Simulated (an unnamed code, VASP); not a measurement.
**Sn4Pt in two plane-wave programs**

Wanted: the spread between two codes on one cell, functional and k mesh. The two relaxations start from unlike cells of this crystal (the structure described is the unnamed code's start), so only their ends are compared.

Program: the unnamed code. Level of theory: plane waves, with VASP 6.6.1 beside it; PBE. Results are calculated unless marked as measured.

### Step 1. The structure

The structure is orthorhombic, space group Ccce (No. 68). Conventional cell: a = 6.426 Å, b = 11.381 Å, c = 6.397 Å, α = 90.00°, β = 90.00°, γ = 90.00°. Nearest to Sn lie 2 Pt at 2.76 to 2.77 Å and 1 Sn at 3.01 Å. Nearest to Pt lie 8 Sn at 2.76 to 2.77 Å. Farther neighbours are not listed.

Coordinates:

```cif
data_structure
_symmetry_space_group_name_H-M 'Ccce:1'
_symmetry_Int_Tables_number 68
_cell_length_a 6.4260
_cell_length_b 11.3810
_cell_length_c 6.3970
_cell_angle_alpha 90.000
_cell_angle_beta 90.000
_cell_angle_gamma 90.000
_cell_volume 467.84
loop_
_atom_site_label
_atom_site_type_symbol
_atom_site_symmetry_multiplicity
_atom_site_Wyckoff_symbol
_atom_site_fract_x
_atom_site_fract_y
_atom_site_fract_z
_atom_site_occupancy
Sn1 Sn 16 i 0.32700 0.12500 0.17300 1
Pt1 Pt 4 a 0.00000 0.00000 0.00000 1
```

### Step 2. VASP: relaxation of cell and atoms, PBE

The relaxed volume is the usual yardstick between codes: in a stiff, nearly cubic crystal its relative difference is about their pressure difference at one cell divided by the bulk modulus.

Lines of VASP's logs that name or quote its potential files are left out.

Contents of INCAR:

```
SYSTEM = Sn4Pt
PREC = Accurate
ENCUT = 500
EDIFF = 1E-07
NELM = 120
ISMEAR = 1
SIGMA = 0.25
LREAL = .FALSE.
ALGO = Normal
GGA = PE
NBANDS = 81
LASPH = .TRUE.
LORBIT = 11
LWAVE = .FALSE.
LCHARG = .FALSE.
ISIF = 3
IBRION = 2
NSW = 80
EDIFFG = -0.005
GGA_COMPAT = .FALSE.
NELMIN = 4
KPAR = 2
```

Contents of POSCAR:

```
Sn4Pt
1.0
    3.2705888643     -5.8073794629      0.0000000000
    3.2705888643      5.8073794629      0.0000000000
    0.0000000000      0.0000000000      6.5170628913
Sn Pt
8 2
Direct
    0.2083971149      0.4585584729      0.1666157291
    0.5414415271      0.7916028851      0.8333842709
    0.7083971149      0.9585584729      0.3333842709
    0.0414415271      0.2916028851      0.6666157291
    0.2916028851      0.0414415271      0.3333842709
    0.9585584729      0.7083971149      0.6666157291
    0.7916028851      0.5414415271      0.1666157291
    0.4585584729      0.2083971149      0.8333842709
    0.0000000000      0.0000000000      0.0000000000
    0.5000000000      0.5000000000      0.5000000000
```

Contents of KPOINTS:

```
Automatic mesh
0
Gamma
6 6 6
0 0 0
```

The projector-augmented-wave data sets are Sn_d and Pt (PBE family, release 64).

Launch:

```sh
$ mpirun -np 2 vasp_std
```

Numbers of over 12 decimals in the logs are rounded to 6 here.

The log of the run:

```text
[banner, memory and clock lines left out]
running    2 mpi-ranks, on    1 nodes
 distrk:  each k-point on    1 cores,    2 groups
 distr:  one band on    1 cores,    1 groups

 POSCAR found type information on POSCAR SnPt
 POSCAR found :  2 types and      10 ions
 LDA part: xc-table for (Slater+PW92), standard interpolation
 POSCAR, INCAR and KPOINTS ok, starting setup
 FFT: planning ... GRIDC
 FFT: planning ... GRID_SOFT
 FFT: planning ... GRID
 WAVECAR not read
 entering main loop
       N       E                     dE             d eps       ncg     rms          rms(c)
DAV:   1     0.172899796578E+04    0.17290E+04   -0.58219E+04  9072   0.250E+03
DAV:   2     0.284207884875E+03   -0.14448E+04   -0.14046E+04  8424   0.754E+02
DAV:   3    -0.198790282379E+02   -0.30409E+03   -0.29080E+03  8802   0.248E+02
DAV:   4    -0.456569272058E+02   -0.25778E+02   -0.25007E+02  9835   0.739E+01
DAV:   5    -0.465315801392E+02   -0.87465E+00   -0.86976E+00  9559   0.142E+01    0.108E+01
DAV:   6    -0.460088541841E+02    0.52273E+00   -0.35853E+00 10080   0.777E+00    0.522E+00
DAV:   7    -0.457774560428E+02    0.23140E+00   -0.74963E-01  9302   0.454E+00    0.313E+00
DAV:   8    -0.457251209645E+02    0.52335E-01   -0.20318E-01  9456   0.195E+00    0.576E-01
DAV:   9    -0.457207376170E+02    0.43833E-02   -0.37017E-02 10367   0.108E+00    0.312E-01
DAV:  10    -0.457205389361E+02    0.19868E-03   -0.65216E-03 11376   0.397E-01    0.755E-02
DAV:  11    -0.457205027223E+02    0.36214E-04   -0.36993E-04  9318   0.912E-02    0.381E-02
DAV:  12    -0.457204986850E+02    0.40373E-05   -0.73245E-05 10720   0.401E-02    0.139E-02
DAV:  13    -0.457204965863E+02    0.20987E-05   -0.15182E-05 11485   0.148E-02    0.479E-03
DAV:  14    -0.457204950366E+02    0.15497E-05   -0.10176E-06  7728   0.380E-03    0.145E-03
DAV:  15    -0.457204943262E+02    0.71037E-06   -0.21144E-07  6644   0.235E-03    0.132E-03
DAV:  16    -0.457204943201E+02    0.61191E-08   -0.58932E-08  5272   0.162E-03
   1 F= -.45720494E+02 E0= -.45721808E+02  d E =-.457205E+02
 curvature:   0.00 expect dE= 0.000E+00 dE for cont linesearch  0.000E+00
 trial: gam= 0.00000 g(F)=  0.649E-05 g(S)=  0.290E-04 ort = 0.000E+00 (trialstep = 0.100E+01)
 search vector abs. value=  0.355E-04
 bond charge predicted
       N       E                     dE             d eps       ncg     rms          rms(c)
DAV:   1    -0.457210659224E+02   -0.57160E-03   -0.13273E-02 10940   0.869E-01    0.142E-01
DAV:   2    -0.457206179107E+02    0.44801E-03   -0.15398E-03  9680   0.284E-01    0.664E-02
DAV:   3    -0.457205268300E+02    0.91081E-04   -0.22278E-04 10290   0.106E-01    0.304E-02
DAV:   4    -0.457205042768E+02    0.22553E-04   -0.82368E-05 10827   0.628E-02    0.708E-03
DAV:   5    -0.457205071910E+02   -0.29143E-05   -0.87116E-06  9774   0.181E-02    0.427E-03
DAV:   6    -0.457205086590E+02   -0.14680E-05   -0.79321E-07  7298   0.421E-03    0.172E-03
DAV:   7    -0.457205091930E+02   -0.53395E-06   -0.13662E-07  5015   0.197E-03    0.489E-04
DAV:   8    -0.457205092697E+02   -0.76740E-07   -0.49346E-08  4701   0.163E-03
   2 F= -.45720509E+02 E0= -.45721818E+02  d E =-.149496E-04
 trial-energy change:   -0.000015  1 .order   -0.000016   -0.000036    0.000003
 step:   0.8977(harm=  0.9139)  dis= 0.00017  next Energy=   -45.720509 (dE=-0.151E-04)
 reached required accuracy - stopping structural energy minimisation
```

OUTCAR, selected parts (step 2):

```text
ion  position               nearest neighbor table
   1  0.208  0.459  0.167-  10 2.83   9 2.84   2 3.08   7 3.10   5 3.29   4 3.44   4 3.44   3 3.45
                             3 3.45   8 3.63   7 3.63
   2  0.541  0.792  0.833-  10 2.83   9 2.84   1 3.08   8 3.10   6 3.29   3 3.44   3 3.44   4 3.45
                             4 3.45   7 3.63   8 3.63
   3  0.708  0.959  0.333-   9 2.83  10 2.84   4 3.08   5 3.10   7 3.29   2 3.44   2 3.44   1 3.45
                             1 3.45   6 3.63   5 3.63
   4  0.041  0.292  0.667-   9 2.83  10 2.84   3 3.08   6 3.10   8 3.29   1 3.44   1 3.44   2 3.45
                             2 3.45   5 3.63   6 3.63
   5  0.292  0.041  0.333-   9 2.83  10 2.84   6 3.08   3 3.10   1 3.29   8 3.44   8 3.44   7 3.45
                             7 3.45   4 3.63   3 3.63
   6  0.959  0.708  0.667-   9 2.83  10 2.84   5 3.08   4 3.10   2 3.29   7 3.44   7 3.44   8 3.45
                             8 3.45   3 3.63   4 3.63
   7  0.792  0.541  0.167-  10 2.83   9 2.84   8 3.08   1 3.10   3 3.29   6 3.44   6 3.44   5 3.45
                             5 3.45   2 3.63   1 3.63
   8  0.459  0.208  0.833-  10 2.83   9 2.84   7 3.08   2 3.10   4 3.29   5 3.44   5 3.44   6 3.45
                             6 3.45   1 3.63   2 3.63
   9  0.000  0.000  0.000-   3 2.83   4 2.83   5 2.83   6 2.83   1 2.84   2 2.84   7 2.84   8 2.84

  LATTYP: Found a base centered orthorhombic cell.
 ALAT       =     6.5411777286
 B/A-ratio  =     1.7756372641
 C/A-ratio  =     0.9963133799

 Subroutine GETGRP returns: Found  8 space group operations
 (whereof  4 operations were pure point group operations)

The static configuration has the point symmetry D_2 .
 The point group associated with its full space group is D_2h.

 Found     52 irreducible k-points:

   k-points           NKPTS =     52   k-points in BZ     NKDIM =     52   number of bands    NBANDS=     81

   dimension x,y,z NGX =    50 NGY =   50 NGZ =   48
   dimension x,y,z NGXF=   100 NGYF=  100 NGZF=   96

   ENCUT  =  500.0 eV  36.75 Ry    6.06 a.u.  12.15 12.15 11.88*2*pi/ulx,y,z

   NELECT =     132.0000    total number of electrons

 k-points in reciprocal lattice and weights: Automatic mesh
   0.00000000  0.00000000  0.00000000       0.005
   0.16666667  0.00000000  0.00000000       0.019
   0.33333333  0.00000000  0.00000000       0.019
   0.50000000  0.00000000  0.00000000       0.009
   0.16666667  0.16666667  0.00000000       0.009
   0.33333333  0.16666667  0.00000000       0.019
   0.50000000  0.16666667  0.00000000       0.019
  -0.33333333  0.16666667  0.00000000       0.019
  -0.16666667  0.16666667  0.00000000       0.009
[...]
-0.33333333  0.33333333  0.50000000       0.009
   0.50000000  0.50000000  0.50000000       0.005

 average (electrostatic) potential at core
       1 -98.6630       2 -98.6630       3 -98.6630       4 -98.6630       5 -98.6630
       6 -98.6630       7 -98.6630       8 -98.6630       9 -65.9371      10 -65.9371

 E-fermi :   8.4405

 k-point     1 :       0.0000    0.0000    0.0000
  band No.  band energies     occupation
    ...
     63       6.3386      2.00000
     64       6.4720      2.00000
     65       7.6487      2.00007
     66       7.8138      2.00225
     67       8.2007      2.04072
     68       8.5638      0.26713
     69       8.6260      0.05255
     70       8.7975     -0.06141
     71       9.3023     -0.00001
     72      11.6518     -0.00000
    ...

 k-point     2 :       0.1667    0.0000    0.0000
  band No.  band energies     occupation
    ...
     64       6.9564      2.00000
     65       7.4707      2.00000
     66       8.0514      2.05017
     67       8.3734      1.43625
     68       8.4675      0.81780
     69       9.0270     -0.00448
     70       9.4876     -0.00000
     71      10.0620     -0.00000
     72      10.7356     -0.00000
     73      11.5508     -0.00000
    ...

 k-point     3 :       0.3333    0.0000    0.0000
  band No.  band energies     occupation
    ...
     63       6.5957      2.00000
     64       6.8352      2.00000
     65       7.7775      2.00114
     66       8.3601      1.51439
     67       8.5045      0.58177
     68       8.8934     -0.02798
     69       9.7714     -0.00000
     70      10.2266     -0.00000
     71      10.3077     -0.00000
     72      10.6152     -0.00000
    ...

  Total        0.0353048      0.0061302      0.0199994      0.0000000      0.0000000      0.0000000
  in kB        0.2286235      0.0396970      0.1295101      0.0000000      0.0000000      0.0000000
  external PRESSURE =       0.1326102 kB  Pullay stress =       0.0000000 kB

  energy-cutoff  :      500.00
  volume of cell :      247.41
      direct lattice vectors                 reciprocal lattice vectors
     3.270270046 -5.805815537  0.000000000     0.152892572 -0.086120545  0.000000000
     3.270270046  5.805815537  0.000000000     0.152892572  0.086120545  0.000000000
     0.000000000  0.000000000  6.515492007     0.000000000  0.000000000  0.153480351

 POSITION                                       TOTAL-FORCE (eV/Angst)
 -----------------------------------------------------------------------------------
      2.18117      1.45241      1.08539         0.001222      0.002279     -0.003791
      4.35937      1.45241      5.43010        -0.001222      0.002279      0.003791
      5.45144      1.45241      2.17235         0.001222      0.002279      0.003791
      1.08910      1.45241      4.34314        -0.001222      0.002279     -0.003791
      1.08910     -1.45241      2.17235        -0.001222     -0.002279      0.003791
      5.45144     -1.45241      4.34314         0.001222     -0.002279     -0.003791
      4.35937     -1.45241      1.08539        -0.001222     -0.002279     -0.003791
      2.18117     -1.45241      5.43010         0.001222     -0.002279      0.003791
      6.54054      0.00000      0.00000         0.000000      0.000000      0.000000
      3.27027      0.00000      3.25775         0.000000      0.000000      0.000000
 -----------------------------------------------------------------------------------
    total drift:                                0.000000     -0.000000      0.000000

  FREE ENERGIE OF THE ION-ELECTRON SYSTEM (eV)
  ---------------------------------------------------
  free  energy   TOTEN  =       -45.7205092697 eV

  energy  without entropy=      -45.7244353776  energy(sigma->0) =      -45.72181797

 reached required accuracy - stopping structural energy minimisation

 total charge
# of ion       s       p       d       tot
------------------------------------------
    1        1.229   0.978   9.993  12.200
    2        1.229   0.978   9.993  12.200
    3        1.229   0.978   9.993  12.200
    4        1.229   0.978   9.993  12.200
    5        1.229   0.978   9.993  12.200
    6        1.229   0.978   9.993  12.200
    7        1.229   0.978   9.993  12.200
    8        1.229   0.978   9.993  12.200
    9        0.672   0.544   8.112   9.328
   10        0.672   0.544   8.112   9.328
--------------------------------------------------
tot         11.172   8.912  96.170 116.254

[... 3 further parts left out ...]
```

(Part 1 of 2 ends here.)

[Lines on the potential files, build, host, timing and source positions are cut from VASP's logs without a mark.]

[Logs are printed without paths, hosts, clocks, repeated set-up lines and the standing remarks that a program may print on its own settings, such as how far it seeks lower states.]

[Hosts, paths, dates, database ids (printed as entryN), source tags and the programs' standing remarks are cut or masked in the printed files.]

[VASP runs that did not converge can be left out without a line of their own.]
